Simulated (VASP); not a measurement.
# LaAg (Pm-3m) in VASP: single point with PBEsol

Aim: the single point of LaAg with PBEsol.

Everything below comes from runs of VASP 6.6.1. Logs are shortened: lines on timing, memory, paths and dates and some standing lists are left out, and cuts for length are marked.

## Step 1: The cell of the first run

Symmetry: Pm-3m, No. 221, cubic system. The conventional cell has a = 3.790 Å, b = 3.790 Å, c = 3.790 Å, α = 90.00°, β = 90.00°, γ = 90.00°. Within 4.3 Å of La (site symmetry m-3m) lie 8 Ag at 3.28 Å and 6 La at 3.79 Å. Ag (site symmetry m-3m) has 8 La at 3.28 Å and 6 Ag at 3.79 Å within 4.3 Å.

## Step 2: Single point, PBEsol (27.21 Å³/atom)

INCAR

```
PREC = Accurate
ENCUT = 520
EDIFF = 1E-6
ISMEAR = 1
SIGMA = 0.2
LREAL = False
LASPH = True
NELM = 80
ALGO = Normal
ISIF = 2
LWAVE = False
LCHARG = False
GGA = PS
NBANDS = 18
```

KPOINTS

```
Automatic mesh
0
Gamma
  12 12 12
```

POSCAR

```
LaAg
1.0
    3.7897632338      0.0000000000      0.0000000000
    0.0000000000      3.7897632338      0.0000000000
    0.0000000000      0.0000000000      3.7897632338
La Ag
1 1
Direct
    0.5000000000      0.5000000000      0.5000000000
    0.0000000000      0.0000000000      0.0000000000
```

Potentials or basis: VASP PAW PBE potentials, release 64 (La, Ag).

Started as:

```console
$ cat potpaw_PBE.64/La/POTCAR potpaw_PBE.64/Ag/POTCAR > POTCAR
$ mpirun -np 1 vasp_std > vasp.out
```

OUTCAR:

```text
PREC = Accurate
   ENCUT = 520
   EDIFF = 1E-6
   ISMEAR = 1
   LREAL = False
   LASPH = True
   NELM = 80
   ISIF = 2
   GGA = PS

 ion  position               nearest neighbor table
   1  0.500  0.500  0.500-   2 3.28   2 3.28   2 3.28   2 3.28   2 3.28   2 3.28   2 3.28   2 3.28

   2  0.000  0.000  0.000-   1 3.28   1 3.28   1 3.28   1 3.28   1 3.28   1 3.28   1 3.28   1 3.28

  LATTYP: Found a simple cubic cell.
 ALAT       =     3.7897632338

  Lattice vectors:

 A1 = (   3.7897632338,   0.0000000000,   0.0000000000)
 A2 = (   0.0000000000,   3.7897632338,   0.0000000000)
 A3 = (   0.0000000000,   0.0000000000,   3.7897632338)

Analysis of symmetry for initial positions (statically):
=====================================================================
 Subroutine PRICEL returns:
 Original cell was already a primitive cell.

 Routine SETGRP: Setting up the symmetry group for a
 simple cubic supercell.

 Subroutine GETGRP returns: Found 48 space group operations
 (whereof 48 operations were pure point group operations)
 out of a pool of 48 trial point group operations.

The static configuration has the point symmetry O_h .

Analysis of symmetry for dynamics (positions and initial velocities):
=====================================================================
 Subroutine PRICEL returns:
 Original cell was already a primitive cell.

 Routine SETGRP: Setting up the symmetry group for a
 simple cubic supercell.

 Subroutine GETGRP returns: Found 48 space group operations
 (whereof 48 operations were pure point group operations)
 out of a pool of 48 trial point group operations.

The dynamic configuration has the point symmetry O_h .

 Subroutine INISYM returns: Found 48 space group operations
 (whereof 48 operations are pure point group operations),
 and found     1 'primitive' translations

----------------------------------------------------------------------------------------

                                     Primitive cell

  volume of cell :      54.4297

  direct lattice vectors                    reciprocal lattice vectors
     3.789763234  0.000000000  0.000000000     0.263868727  0.000000000  0.000000000
     0.000000000  3.789763234  0.000000000     0.000000000  0.263868727  0.000000000
     0.000000000  0.000000000  3.789763234     0.000000000  0.000000000  0.263868727

  length of vectors
     3.789763234  3.789763234  3.789763234     0.263868727  0.263868727  0.263868727

  position of ions in fractional coordinates (direct lattice)
     0.500000000  0.500000000  0.500000000
     0.000000000  0.000000000  0.000000000

  ion indices of the primitive-cell ions
   primitive index   ion index
                 1           1
                 2           2

----------------------------------------------------------------------------------------

 KPOINTS: Automatic mesh

Automatic generation of k-mesh.
 Grid dimensions read from file:
 generate k-points for:   12   12   12

 Generating k-lattice:

  Cartesian coordinates                     Fractional coordinates (reciprocal lattice)
     0.021989061  0.000000000  0.000000000     0.083333333  0.000000000  0.000000000
     0.000000000  0.021989061  0.000000000     0.000000000  0.083333333  0.000000000
     0.000000000  0.000000000  0.021989061     0.000000000  0.000000000  0.083333333

  Length of vectors
     0.021989061  0.021989061  0.021989061

  Shift w.r.t. Gamma in fractional coordinates (k-lattice)
     0.000000000  0.000000000  0.000000000

 Subroutine IBZKPT returns following result:
 ===========================================

 Found     84 irreducible k-points:

 Following reciprocal coordinates:
            Coordinates               Weight
  0.000000  0.000000  0.000000      1.000000
  0.083333  0.000000  0.000000      6.000000
  0.166667  0.000000  0.000000      6.000000
  0.250000  0.000000  0.000000      6.000000
  0.333333  0.000000  0.000000      6.000000
  0.416667  0.000000  0.000000      6.000000
[... 16 lines left out ...]
  0.333333  0.333333  0.000000     12.000000
  0.416667  0.333333  0.000000     24.000000
 [... further k-points ...]
   k-points           NKPTS =     84   k-points in BZ     NKDIM =     84   number of bands    NBANDS=     18
   number of dos      NEDOS =    301   number of ions     NIONS =      2
   total plane-waves  NPLWV =  21952
   dimension x,y,z NGX =    28 NGY =   28 NGZ =   28
   dimension x,y,z NGXF=    56 NGYF=   56 NGZF=   56
   ions per type =               1   1
   NGX,Y,Z   is equivalent  to a cutoff of  12.28, 12.28, 12.28 a.u.
   NGXF,Y,Z  is equivalent  to a cutoff of  24.57, 24.57, 24.57 a.u.
 SYSTEM =  unknown system
   PREC   = accura    normal or accurate (medium, high low for compatibility)
   ISTART =      0    job   : 0-new  1-cont  2-samecut
   ICHARG =      2    charge: 1-file 2-atom 10-const
   ISPIN  =      1    spin polarized calculation?
   LNONCOLLINEAR =      F non collinear calculations
   LSORBIT =      F    spin-orbit coupling
   LASPH  =      T    aspherical Exc in radial PAW
   ENCUT  =  520.0 eV  38.22 Ry    6.18 a.u.   7.05  7.05  7.05*2*pi/ulx,y,z
   NELM   =     80;   NELMIN=  2; NELMDL= -5     # of ELM steps
   EDIFF  = 0.1E-05   stopping-criterion for ELM
   LREAL  =      F    real-space projection
   EDIFFG = 0.1E-04   stopping-criterion for IOM
   NSW    =      0    number of steps for IOM
   IBRION =     -1    ionic relax: 0-MD 1-quasi-New 2-CG
   NFREE  =      0    steps in history (QN), initial steepest desc. (CG)
   ISIF   =      2    stress and relaxation
   ISYM   =      2    0-nonsym 1-usesym 2-fastsym
   POTIM  = 0.5000    time-step for ionic-motion
   TEBEG  =    0.0;   TEEND  =   0.0 temperature during run
   PSTRESS=    0.0 pullay stress
   NELECT =      22.0000    total number of electrons
   NUPDOWN=      -1.0000    fix difference up-down
   EMIN   =  10.00;   EMAX   =-10.00  energy-range for DOS
   EFERMI =   0.00;   METHOD = LEGACY
   ISMEAR =     1;   SIGMA  =   0.20  broadening in eV -4-tet -1-fermi 0-gaus
   EFERMI_NEDOS =   21; number of points for ismear=-14 and -15
   IALGO  =     38    algorithm
   IMIX   =      4    mixing-type and parameters
     AMIX     =   0.40;   BMIX     =  1.00
     AMIX_MAG =   1.60;   BMIX_MAG =  1.00
  volume/ion in A,a.u.               =      27.21       183.65
  Fermi-wavevector in a.u.,A,eV,Ry     =   1.210422  2.287367 19.934203  1.465123
  Thomas-Fermi vector in A             =   2.345970
   LORBIT       =      0    0 simple, 1 ext, 2 COOP (PROOUT), +10 PAW based schemes
   GGA     = PS    functional components
   LHFCALC =     F    Hartree Fock is set to
   AEXX    =    0.0000 exact exchange contribution
   IVDW    =     0    specifies the selected vdW correction
   LEPSILON=     F    determine dielectric tensor
   LRPA    =     F    only Hartree local field effects (RPA)
 non-spin polarized calculation
 Methfessel and Paxton  Order N= 1 SIGMA  =   0.20
  energy-cutoff  :      520.00
  volume of cell :       54.43
 maximum number of plane-waves:      1492
   NGX = 15   NGY = 15   NGZ = 15

 number of electron      21.9999994 magnetization

 Free energy of the ion-electron system (eV)
  ---------------------------------------------------
  ext. energy  EPLUGINS =         0.00000000
  ---------------------------------------------------
  free energy    TOTEN  =        -9.09431389 eV

  energy without entropy =       -9.09623069  energy(sigma->0) =       -9.09495282

 E-fermi :   8.0404     XC(G=0): -10.5407

 val. band max:        8.0263033238   @ k =   0.3333   0.2500   0.2500
 cond. band min:       8.0479616832   @ k =   0.2500   0.0000   0.0000
 fundamental gap:      0.0216583595
 Fermi energy:         8.0403778520

 k-point     1 :       0.0000    0.0000    0.0000
  band No.  band energies     occupation
      1     -25.0481      2.00000
      2      -8.4009      2.00000
      3      -8.4009      2.00000
      4      -8.4009      2.00000
      5       2.7706      2.00000
      6       2.7706      2.00000
[... 10 lines left out ...]
     17       9.6845     -0.00000
     18       9.6845     -0.00000

 k-point     2 :       0.0833    0.0000    0.0000
  band No.  band energies     occupation
      1     -25.0441      2.00000
      2      -8.4562      2.00000
      3      -8.3972      2.00000
      4      -8.3972      2.00000
      5       2.7857      2.00000
      6       2.8151      2.00000
[... 10 lines left out ...]
     17       9.6935     -0.00000
     18       9.6936     -0.00000

 k-point     3 :       0.1667    0.0000    0.0000
  band No.  band energies     occupation
      1     -25.0330      2.00000
      2      -8.6034      2.00000
      3      -8.3870      2.00000
      4      -8.3870      2.00000
      5       2.8276      2.00000
      6       2.9363      2.00000
[... 10 lines left out ...]
     17       9.7199     -0.00000
     18       9.7199     -0.00000

 k-point     4 :       0.2500    0.0000    0.0000
  band No.  band energies     occupation
      1     -25.0179      2.00000
      2      -8.7958      2.00000
      3      -8.3731      2.00000
      4      -8.3731      2.00000
      5       2.8865      2.00000
      6       3.0997      2.00000
[... 10 lines left out ...]
     17       9.7560     -0.00000
     18       9.7560     -0.00000

 k-point     5 :       0.3333    0.0000    0.0000
  band No.  band energies     occupation
      1     -25.0027      2.00000
      2      -8.9793      2.00000
      3      -8.3590      2.00000
      4      -8.3590      2.00000
      5       2.9475      2.00000
      6       3.2589      2.00000
[... 10 lines left out ...]
     17       9.7909     -0.00000
     18       9.7920     -0.00000

 k-point     6 :       0.4167    0.0000    0.0000
  band No.  band energies     occupation
      1     -24.9915      2.00000
      2      -9.1086      2.00000
      3      -8.3487      2.00000
      4      -8.3487      2.00000
      5       2.9937      2.00000
      6       3.3718      2.00000
[... 10 lines left out ...]
     17       9.8153     -0.00000
     18       9.8153     -0.00000

 k-point     7 :       0.5000    0.0000    0.0000
  band No.  band energies     occupation
      1     -24.9874      2.00000
      2      -9.1550      2.00000
      3      -8.3450      2.00000
      4      -8.3450      2.00000
      5       3.0109      2.00000
      6       3.3821      2.00000
[... 10 lines left out ...]
     17       9.8238     -0.00000
     18       9.8247     -0.00000

 k-point     8 :       0.0833    0.0833    0.0000
  band No.  band energies     occupation
      1     -25.0401      2.00000
      2      -8.4584      2.00000
      3      -8.4457      2.00000
      4      -8.3934      2.00000
      5       2.8139      2.00000
      6       2.8443      2.00000
[... 10 lines left out ...]
     17       9.7018     -0.00000
     18       9.7028     -0.00000
[... 229 lines left out ...]
     17       9.8248     -0.00000
     18       9.8916     -0.00000

 k-point    20 :       0.3333    0.2500    0.0000
  band No.  band energies     occupation
      1     -24.9743      2.00000
      2      -8.9202      2.00000
      3      -8.7165      2.00000
      4      -8.3216      2.00000
      5       2.9974      2.00000
      6       3.1195      2.00000
[... 10 lines left out ...]
     17       9.8649     -0.00000
     18       9.9891     -0.00000

 k-point    21 :       0.4167    0.2500    0.0000
  band No.  band energies     occupation
      1     -24.9635      2.00000
      2      -9.0415      2.00000
      3      -8.6989      2.00000
      4      -8.3089      2.00000
      5       3.0019      2.00000
      6       3.0924      2.00000
[... 10 lines left out ...]
     17       9.8913     -0.00000
     18      10.0231     -0.00000

 k-point    22 :       0.5000    0.2500    0.0000
  band No.  band energies     occupation
      1     -24.9596      2.00000
      2      -9.0853      2.00000
      3      -8.6923      2.00000
      4      -8.3043      2.00000
      5       3.0060      2.00000
      6       3.0802      2.00000
[... 10 lines left out ...]
     17       9.8997     -0.00000
     18      10.0563     -0.00000

 k-point    23 :       0.3333    0.3333    0.0000
  band No.  band energies     occupation
      1     -24.9599      2.00000
      2      -8.9039      2.00000
      3      -8.8705      2.00000
      4      -8.3027      2.00000
      5       2.9625      2.00000
      6       3.0500      2.00000
[... 10 lines left out ...]
     17       9.9095     -0.00000
     18      10.0063     -0.00000

 k-point    24 :       0.4167    0.3333    0.0000
  band No.  band energies     occupation
      1     -24.9494      2.00000
      2      -9.0074      2.00000
      3      -8.8637      2.00000
      4      -8.2888      2.00000
      5       2.9375      2.00000
      6       2.9953      2.00000
[... 10 lines left out ...]
     17       9.9419     -0.00000
     18      10.0299     -0.00000

 [... further k-points ...]

------------------------ aborting loop because EDIFF is reached ----------------------------------------

  FORCE on cell =-STRESS in cart. coord.  units (eV):
  Direction    XX          YY          ZZ          XY          YZ          ZX
  --------------------------------------------------------------------------------------
  -------------------------------------------------------------------------------------
  Total       -0.5859140     -0.5859140     -0.5859140      0.0000000      0.0000000      0.0000000
  in kB      -17.2467886    -17.2467886    -17.2467886      0.0000000      0.0000000      0.0000000
  external PRESSURE =     -17.2467886 kB  Pullay stress =       0.0000000 kB

 VOLUME and BASIS-vectors are now :
 -----------------------------------------------------------------------------
  energy-cutoff  :      520.00
  volume of cell :       54.43
      direct lattice vectors                 reciprocal lattice vectors
     3.789763234  0.000000000  0.000000000     0.263868727  0.000000000  0.000000000
     0.000000000  3.789763234  0.000000000     0.000000000  0.263868727  0.000000000
     0.000000000  0.000000000  3.789763234     0.000000000  0.000000000  0.263868727

 POSITION                                       TOTAL-FORCE (eV/Angst)
 -----------------------------------------------------------------------------------
      1.89488      1.89488      1.89488         0.000000      0.000000      0.000000
      0.00000      0.00000      0.00000         0.000000      0.000000      0.000000
 -----------------------------------------------------------------------------------
    total drift:                               -0.000000      0.000000      0.000000

  FREE ENERGIE OF THE ION-ELECTRON SYSTEM (eV)
  ---------------------------------------------------
  free  energy   TOTEN  =        -9.0943138857 eV

  energy  without entropy=       -9.0962306874  energy(sigma->0) =       -9.09495282
```

Wall time 50 s (1 thread of AMD EPYC 9R14 (Zen 4), shared host); peak memory 0.21 GiB.

What came out:

| Quantity | Value |
| --- | --- |
| Free energy | -9.0943 eV |
| Pressure | -1.7 GPa |
| Band gap on the k mesh | zero (bands 11 and 12 overlap by 2.53 eV) |

Caveat: the PAW data sets were made with another functional, which shifts forces and pressure a little; spin-orbit coupling is left out, which moves the levels of the heavy elements.
